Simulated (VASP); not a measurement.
# CaMg3 (P-6m2) in VASP: single point with PBEsol

Aim: the single point of CaMg3 with PBEsol.

All numbers are computed with VASP 6.6.1; they aren't measurements. Logs are shortened: lines on timing, memory, paths and dates and some standing lists are left out, and cuts for length are marked.

### 1 The cell of the first run

Symmetry: P-6m2, No. 187, hexagonal system. The conventional cell has a = 3.405 Å, b = 3.405 Å, c = 10.680 Å, α = 90.00°, β = 90.00°, γ = 120.00°. Ca (site symmetry -6m2) has 6 Ca at 3.41 Å and 6 Mg at 3.44 Å within 4.5 Å. Mg (site symmetry -6m2) has 12 Mg at 3.20 to 3.41 Å within 4.2 Å. Mg (site symmetry 3m) has 9 Mg at 3.20 to 3.41 Å and 3 Ca at 3.44 Å within 4.2 Å.

### 2 Single point, PBEsol

The input, INCAR:

```
ALGO     = Normal         # electronic algorithm
EDIFF    = 1E-6           # SCF threshold, eV
ENCUT    = 600            # plane-wave cutoff, eV
GGA      = PS             # functional
GGA_COMPAT= False        
ISIF     = 2              # what is computed and relaxed
ISMEAR   = -1             # smearing method
LASPH    = True           # aspherical terms in the spheres
LCHARG   = True           # write CHGCAR
LELF     = True           # ELF
LREAL    = False          # projectors in reciprocal space
LVHAR    = True         
LWAVE    = False          # write WAVECAR
NBANDS   = 16             # bands
NELM     = 120            # most SCF steps
PREC     = Accurate       # precision mode
SIGMA    = 0.1            # smearing width, eV
```

The input, KPOINTS:

```
k-points
0
Gamma
  8 8 2
```

The input, POSCAR:

```
CaMg3
1.0
    3.4053997172      0.0000000029      0.0000000000
   -1.7026998611      2.9491626637      0.0000000000
    0.0000000000      0.0000000000     10.6795599651
Ca Mg
1 3
Direct
    0.0000000000      0.0000000000      0.5000000000
    0.0000000000      0.0000000000      0.0000000000
    0.6666666667      0.3333333333      0.7640183784
    0.6666666667      0.3333333333      0.2359816216
```

Potentials or basis: VASP PAW PBE potentials, release 64 (Ca_sv, Mg).

Run with:

```bash
$ cat potpaw_PBE.64/Ca_sv/POTCAR potpaw_PBE.64/Mg/POTCAR > POTCAR
$ mpirun -np 1 vasp_std > vasp.out
```

OUTCAR:

```text
EDIFF = 1E-6
   ENCUT = 600
   GGA = PS
   ISIF = 2
   ISMEAR = -1
   LASPH = True
   LREAL = False
   NELM = 120
   PREC = Accurate

 ion  position               nearest neighbor table
   1  0.000  0.000  0.500-
   2  0.000  0.000  0.000-   3 3.20   4 3.20   3 3.20   4 3.20   3 3.20   4 3.20
   3  0.667  0.333  0.764-   2 3.20   2 3.20   2 3.20
   4  0.667  0.333  0.236-   2 3.20   2 3.20   2 3.20

  LATTYP: Found a hexagonal cell.
 ALAT       =     3.4053997172
 C/A-ratio  =     3.1360664979

  Lattice vectors:

 A1 = (   3.4053997172,   0.0000000029,   0.0000000000)
 A2 = (  -1.7026998611,   2.9491626637,   0.0000000000)
 A3 = (   0.0000000000,   0.0000000000,  10.6795599651)

Analysis of symmetry for initial positions (statically):
=====================================================================
 Subroutine PRICEL returns:
 Original cell was already a primitive cell.

 Routine SETGRP: Setting up the symmetry group for a
 hexagonal supercell.

 Subroutine GETGRP returns: Found 12 space group operations
 (whereof 12 operations were pure point group operations)
 out of a pool of 24 trial point group operations.

The static configuration has the point symmetry D_3h.

Analysis of symmetry for dynamics (positions and initial velocities):
=====================================================================
 Subroutine PRICEL returns:
 Original cell was already a primitive cell.

 Routine SETGRP: Setting up the symmetry group for a
 hexagonal supercell.

 Subroutine GETGRP returns: Found 12 space group operations
 (whereof 12 operations were pure point group operations)
 out of a pool of 24 trial point group operations.

The dynamic configuration has the point symmetry D_3h.

 Subroutine INISYM returns: Found 12 space group operations
 (whereof 12 operations are pure point group operations),
 and found     1 'primitive' translations

----------------------------------------------------------------------------------------

                                     Primitive cell

  volume of cell :     107.2557

  direct lattice vectors                    reciprocal lattice vectors
     3.405399717  0.000000003  0.000000000     0.293651284  0.169539648  0.000000000
    -1.702699861  2.949162664  0.000000000    -0.000000000  0.339079296  0.000000000
     0.000000000  0.000000000 10.679559965     0.000000000  0.000000000  0.093636817

  length of vectors
     3.405399717  3.405399717 10.679559965     0.339079296  0.339079296  0.093636817

  position of ions in fractional coordinates (direct lattice)
     0.000000000  0.000000000  0.500000000
     0.000000000  0.000000000  0.000000000
     0.666666667  0.333333333  0.764018378
     0.666666667  0.333333333  0.235981622

  ion indices of the primitive-cell ions
   primitive index   ion index
                 1           1
                 2           2
                 3           3
                 4           4

----------------------------------------------------------------------------------------

 KPOINTS: k-points

Automatic generation of k-mesh.
 Grid dimensions read from file:
 generate k-points for:    8    8    2

 Generating k-lattice:

  Cartesian coordinates                     Fractional coordinates (reciprocal lattice)
     0.036706411  0.021192456  0.000000000     0.125000000  0.000000000  0.000000000
    -0.000000000  0.042384912  0.000000000     0.000000000  0.125000000  0.000000000
     0.000000000  0.000000000  0.046818408     0.000000000  0.000000000  0.500000000

  Length of vectors
     0.042384912  0.042384912  0.046818408

  Shift w.r.t. Gamma in fractional coordinates (k-lattice)
     0.000000000  0.000000000  0.000000000

 Subroutine IBZKPT returns following result:
 ===========================================

 Found     20 irreducible k-points:

 Following reciprocal coordinates:
            Coordinates               Weight
  0.000000  0.000000  0.000000      1.000000
  0.125000  0.000000  0.000000      6.000000
  0.250000  0.000000  0.000000      6.000000
  0.375000  0.000000  0.000000      6.000000
  0.500000  0.000000  0.000000      3.000000
  0.125000  0.125000  0.000000      6.000000
[... 12 lines left out ...]
  0.250000  0.250000  0.500000      6.000000
  0.375000  0.250000  0.500000      6.000000
   k-points           NKPTS =     20   k-points in BZ     NKDIM =     20   number of bands    NBANDS=     16
   number of dos      NEDOS =    301   number of ions     NIONS =      4
   total plane-waves  NPLWV =  70560
   dimension x,y,z NGX =    28 NGY =   28 NGZ =   90
   dimension x,y,z NGXF=    56 NGYF=   56 NGZF=  180
   ions per type =               1   3
   NGX,Y,Z   is equivalent  to a cutoff of  13.67, 13.67, 14.01 a.u.
   NGXF,Y,Z  is equivalent  to a cutoff of  27.34, 27.34, 28.02 a.u.
 SYSTEM =  unknown system
   PREC   = accura    normal or accurate (medium, high low for compatibility)
   ISTART =      0    job   : 0-new  1-cont  2-samecut
   ICHARG =      2    charge: 1-file 2-atom 10-const
   ISPIN  =      1    spin polarized calculation?
   LNONCOLLINEAR =      F non collinear calculations
   LSORBIT =      F    spin-orbit coupling
   LASPH  =      T    aspherical Exc in radial PAW
   ENCUT  =  600.0 eV  44.10 Ry    6.64 a.u.   6.80  6.80 21.33*2*pi/ulx,y,z
   NELM   =    120;   NELMIN=  2; NELMDL= -5     # of ELM steps
   EDIFF  = 0.1E-05   stopping-criterion for ELM
   LREAL  =      F    real-space projection
   EDIFFG = 0.1E-04   stopping-criterion for IOM
   NSW    =      0    number of steps for IOM
   IBRION =     -1    ionic relax: 0-MD 1-quasi-New 2-CG
   NFREE  =      0    steps in history (QN), initial steepest desc. (CG)
   ISIF   =      2    stress and relaxation
   ISYM   =      2    0-nonsym 1-usesym 2-fastsym
   POTIM  = 0.5000    time-step for ionic-motion
   TEBEG  =    0.0;   TEEND  =   0.0 temperature during run
   PSTRESS=    0.0 pullay stress
   NELECT =      16.0000    total number of electrons
   NUPDOWN=      -1.0000    fix difference up-down
   EMIN   =  10.00;   EMAX   =-10.00  energy-range for DOS
   EFERMI =   0.00;   METHOD = LEGACY
   ISMEAR =    -1;   SIGMA  =   0.10  broadening in eV -4-tet -1-fermi 0-gaus
   EFERMI_NEDOS =   21; number of points for ismear=-14 and -15
   IALGO  =     38    algorithm
   IMIX   =      4    mixing-type and parameters
     AMIX     =   0.40;   BMIX     =  1.00
     AMIX_MAG =   1.60;   BMIX_MAG =  1.00
  volume/ion in A,a.u.               =      26.81       180.95
  Fermi-wavevector in a.u.,A,eV,Ry     =   0.868243  1.640742 10.256703  0.753846
  Thomas-Fermi vector in A             =   1.986894
   LORBIT       =      0    0 simple, 1 ext, 2 COOP (PROOUT), +10 PAW based schemes
   GGA     = PS    functional components
   LHFCALC =     F    Hartree Fock is set to
   AEXX    =    0.0000 exact exchange contribution
   IVDW    =     0    specifies the selected vdW correction
   LEPSILON=     F    determine dielectric tensor
   LRPA    =     F    only Hartree local field effects (RPA)
 non-spin polarized calculation
  energy-cutoff  :      600.00
  volume of cell :      107.26
 maximum number of plane-waves:      3595
 NGX is ok and might be reduce to    28
   NGX = 13   NGY = 13   NGZ = 43

 number of electron      16.0000001 magnetization

 Free energy of the ion-electron system (eV)
  ---------------------------------------------------
  ext. energy  EPLUGINS =         0.00000000
  ---------------------------------------------------
  free energy    TOTEN  =        -7.07849167 eV

  energy without entropy =       -6.99673064  energy(sigma->0) =       -7.03761116

 E-fermi :   2.3374     XC(G=0):  -8.3993

 val. band max:        2.3265332474   @ k =   0.1250   0.1250   0.0000
 cond. band min:       2.4017615479   @ k =   0.3750   0.1250   0.0000
 fundamental gap:      0.0752283005
 Fermi energy:         2.3373722786

 k-point     1 :       0.0000    0.0000    0.0000
  band No.  band energies     occupation
      1     -38.7988      2.00000
      2     -19.8643      2.00000
      3     -19.7272      2.00000
      4     -19.7272      2.00000
      5      -3.8039      2.00000
      6      -2.4567      2.00000
[... 8 lines left out ...]
     15       8.0671      0.00000
     16      10.4090      0.00000

 k-point     2 :       0.1250    0.0000    0.0000
  band No.  band energies     occupation
      1     -38.7905      2.00000
      2     -19.8539      2.00000
      3     -19.7925      2.00000
      4     -19.7417      2.00000
      5      -3.5305      2.00000
      6      -2.2022      2.00000
[... 8 lines left out ...]
     15       8.6369      0.00000
     16       8.9043      0.00000

 k-point     3 :       0.2500    0.0000    0.0000
  band No.  band energies     occupation
      1     -38.7705      2.00000
      2     -19.9469      2.00000
      3     -19.8287      2.00000
      4     -19.7766      2.00000
      5      -2.7187      2.00000
      6      -1.4461      2.00000
[... 8 lines left out ...]
     15       6.4427      0.00000
     16       7.4971      0.00000

 k-point     4 :       0.3750    0.0000    0.0000
  band No.  band energies     occupation
      1     -38.7504      2.00000
      2     -20.0970      2.00000
      3     -19.8112      2.00000
      4     -19.8034      2.00000
      5      -1.3901      2.00000
      6      -0.2166      2.00000
[... 8 lines left out ...]
     15       6.1703      0.00000
     16       7.5237      0.00000
[... 248 lines left out ...]
 k-point    18 :       0.3750    0.1250    0.5000
  band No.  band energies     occupation
      1     -38.7420      2.00000
      2     -20.1241      2.00000
      3     -19.8613      2.00000
      4     -19.7929      2.00000
      5      -0.2907      2.00000
      6       0.4845      2.00000
[... 8 lines left out ...]
     15       6.2888      0.00000
     16       6.8369      0.00000

 k-point    19 :       0.2500    0.2500    0.5000
  band No.  band energies     occupation
      1     -38.7420      2.00000
      2     -20.0768      2.00000
      3     -19.9107      2.00000
      4     -19.7929      2.00000
      5      -0.5455      2.00000
      6       0.2598      2.00000
[... 8 lines left out ...]
     15       5.3942      0.00000
     16       5.7792      0.00000

 k-point    20 :       0.3750    0.2500    0.5000
  band No.  band energies     occupation
      1     -38.7361      2.00000
      2     -20.0795      2.00000
      3     -19.9626      2.00000
      4     -19.7855      2.00000
      5       1.1515      1.99999
      6       1.3196      1.99992
[... 8 lines left out ...]
     15       5.4900      0.00000
     16       5.6355      0.00000

------------------------ aborting loop because EDIFF is reached ----------------------------------------

  FORCE on cell =-STRESS in cart. coord.  units (eV):
  Direction    XX          YY          ZZ          XY          YZ          ZX
  --------------------------------------------------------------------------------------
  -------------------------------------------------------------------------------------
  Total       -0.0105880     -0.0105880      0.0155363     -0.0000000      0.0000000      0.0000000
  in kB       -0.1581626     -0.1581626      0.2320798     -0.0000000      0.0000000      0.0000000
  external PRESSURE =      -0.0280818 kB  Pullay stress =       0.0000000 kB

 VOLUME and BASIS-vectors are now :
 -----------------------------------------------------------------------------
  energy-cutoff  :      600.00
  volume of cell :      107.26
      direct lattice vectors                 reciprocal lattice vectors
     3.405399717  0.000000003  0.000000000     0.293651284  0.169539648  0.000000000
    -1.702699861  2.949162664  0.000000000    -0.000000000  0.339079296  0.000000000
     0.000000000  0.000000000 10.679559965     0.000000000  0.000000000  0.093636817

 POSITION                                       TOTAL-FORCE (eV/Angst)
 -----------------------------------------------------------------------------------
      0.00000      0.00000      5.33978        -0.000000      0.000000      0.000000
      0.00000      0.00000      0.00000        -0.000000     -0.000000      0.000000
      1.70270      0.98305      8.15938         0.000000      0.000000      0.000027
      1.70270      0.98305      2.52018         0.000000      0.000000     -0.000027
 -----------------------------------------------------------------------------------
    total drift:                                0.000000     -0.000000     -0.000000

  FREE ENERGIE OF THE ION-ELECTRON SYSTEM (eV)
  ---------------------------------------------------
  free  energy   TOTEN  =        -7.0784916691 eV

  energy  without entropy=       -6.9967306417  energy(sigma->0) =       -7.03761116
```

It took 44 s on 1 thread of Intel Xeon (Emerald Rapids), shared host; peak memory 0.26 GiB.

What came out:

| Item | Value |
| --- | --- |
| Free energy | -7.0785 eV |
| Pressure | 0.0 GPa |
| Band gap on the k mesh | zero (bands 8 and 9 overlap by 1.32 eV) |

Levels at points of the mesh, in eV from the Fermi level:
```csv
k point,band 6,band 7,band 8,band 9,band 10,band 11
"(0.00, 0.00, 0.00)",-4.79,-4.13,-0.88,-0.78,2.77,2.92
"(0.50, 0.00, 0.00)",-1.82,-1.09,-0.77,-0.51,0.16,1.43
"(0.00, 0.00, 0.50)",-5.28,-2.89,-2.75,0.62,2.44,2.92
"(0.50, 0.00, 0.50)",-1.77,-1.39,-0.86,-0.23,0.24,1.41
```

Caveat: the PAW data sets were made with another functional, which shifts forces and pressure a little.

The gap in the log of VASP goes by the Fermi energy; the results here count the filled bands.